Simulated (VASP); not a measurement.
**How U changes CoGe**

Wanted: how far the results for CoGe hang on the Hubbard correction. The start is a computed cell from the Materials Project.

Main program and level: VASP 6.6.1; LDA, spin-polarised from a ferromagnetic start; plane waves and PAW (Ge, Co), in the first sound run; inputs show where later runs differ.

## (1) The structure

The structure is cubic, space group P2_13 (No. 198). Conventional cell: a = 4.579 Å, b = 4.579 Å, c = 4.579 Å, α = 90.00°, β = 90.00°, γ = 90.00°. Nearest to Ge lie 7 Co at 2.36 to 2.57 Å. Nearest to Co lie 7 Ge at 2.36 to 2.57 Å. Farther neighbours are not listed.

As a file:

```cif
data_structure
_symmetry_space_group_name_H-M 'P2_13'
_symmetry_Int_Tables_number 198
_cell_length_a 4.5795
_cell_length_b 4.5795
_cell_length_c 4.5795
_cell_angle_alpha 90.000
_cell_angle_beta 90.000
_cell_angle_gamma 90.000
_cell_volume 96.04
loop_
_atom_site_label
_atom_site_type_symbol
_atom_site_symmetry_multiplicity
_atom_site_Wyckoff_symbol
_atom_site_fract_x
_atom_site_fract_y
_atom_site_fract_z
_atom_site_occupancy
Ge1 Ge 4 a 0.16019 0.33981 0.66019 1
Co1 Co 4 a 0.86317 0.63683 0.36317 1
```

## (2) Series over U, start order fm, U 0

U penalises partly filled orbitals; repeating the run over U shows how far moments and gap depend on it.

File INCAR:

```
SYSTEM = CoGe
PREC = Normal
ENCUT = 350
EDIFF = 1E-06
NELM = 150
ISMEAR = 0
SIGMA = 0.05
LREAL = .FALSE.
ALGO = Normal
GGA = CA
NBANDS = 40
ISPIN = 2
MAGMOM = 0 0 0 0 2 2 2 2
LASPH = .TRUE.
LMAXMIX = 4
LORBIT = 11
LWAVE = .FALSE.
LCHARG = .FALSE.
KPAR = 2
AMIX = 0.2
BMIX = 1E-04
AMIX_MAG = 0.8
BMIX_MAG = 1E-04
NEDOS = 1200
```

File POSCAR:

```
CoGe
1.0
    4.5794746600      0.0000000000      0.0000000000
    0.0000000000      4.5794746600      0.0000000000
    0.0000000000      0.0000000000      4.5794746600
Ge Co
4 4
Direct
    0.1601917900      0.3398082100      0.6601917900
    0.3398082100      0.6601917900      0.1601917900
    0.6601917900      0.1601917900      0.3398082100
    0.8398082100      0.8398082100      0.8398082100
    0.8631693800      0.6368306200      0.3631693800
    0.6368306200      0.3631693800      0.8631693800
    0.3631693800      0.8631693800      0.6368306200
    0.1368306200      0.1368306200      0.1368306200
```

File KPOINTS:

```
Automatic mesh
0
Gamma
4 4 4
0 0 0
```

PAW data sets: Ge and Co (LDA family, release 64).

The run is started by

```sh
> mpirun -np 2 vasp_std
```

Then come: series over U, start order AFM, U 0; series over U, start order fm, U 1; series over U, start order AFM, U 1; series over U, start order fm, U 4; series over U, start order AFM, U 4; series over U, start order fm, U 4 (run 2); series over U, start order AFM, U 4 (run 2); series over U, start order fm, U 5; series over U, start order AFM, U 5; summary.

**Question.** What will these runs give for the U = 5 eV, J = 0 eV, fm start; and U = 5 eV, J = 0 eV, afm start?

For the ferromagnetic start without J, from U = 0 to 5 eV the mean moment goes from 0.00 to 1.14 μB, the cell stays metallic, and the pressure goes from -5.8 to -3.1 GPa. A jump between neighbouring rows can also mean that the runs ended in different spin or orbital states. U acts inside the PAW spheres, so the same number means something else in a code with other projectors.

| Item | Value |
| --- | --- |
| U = 4 eV, J = 0 eV, fm start | mean size of the moments 1.09 μB |
| U = 4 eV, J = 0 eV, afm start | mean size of the moments 0.86 μB |
| U = 4 eV, J = 0.5 eV, fm start | mean size of the moments 1.07 μB |
| U = 4 eV, J = 0.5 eV, afm start | mean size of the moments 0.76 μB |
| U = 5 eV, J = 0 eV, fm start | mean size of the moments 1.14 μB |
| U = 5 eV, J = 0 eV, afm start | mean size of the moments 1.14 μB |

Wall times in the study that this comes from, which may hold more runs than are used here (VASP, CoGe, 8 atoms, k-mesh 4×4×4, cutoff 350 eV), all on 2 MPI ranks of Intel Xeon 6975P-C (Granite Rapids), shared host:

| run | level | runs | wall time |
| --- | --- | --- | --- |
| SCF | LDA, spin-polarised | 1 | 8.6 s |
| SCF and DOS | LDA, spin-polarised | 1 | 19 s |
| SCF and DOS | LDA+U, spin-polarised | 2 | 10 to 20 s each |
| SCF | LDA+U, spin-polarised | 6 | 13 s to 2 min each |

[Lines on the potential files, build, host, timing and source positions are cut from VASP's logs without a mark.]

[Logs are printed without paths, hosts, clocks, repeated set-up lines and the standing remarks that a program may print on its own settings, such as how far it seeks lower states.]

[Hosts, paths, dates, database ids (printed as entryN), source tags and the programs' standing remarks are cut or masked in the printed files.]

[Runs that stopped without an error message from VASP are left out.]

[In band tables of VASP the shares of atoms and orbitals are scaled to a sum of 1 inside the atoms' spheres.]
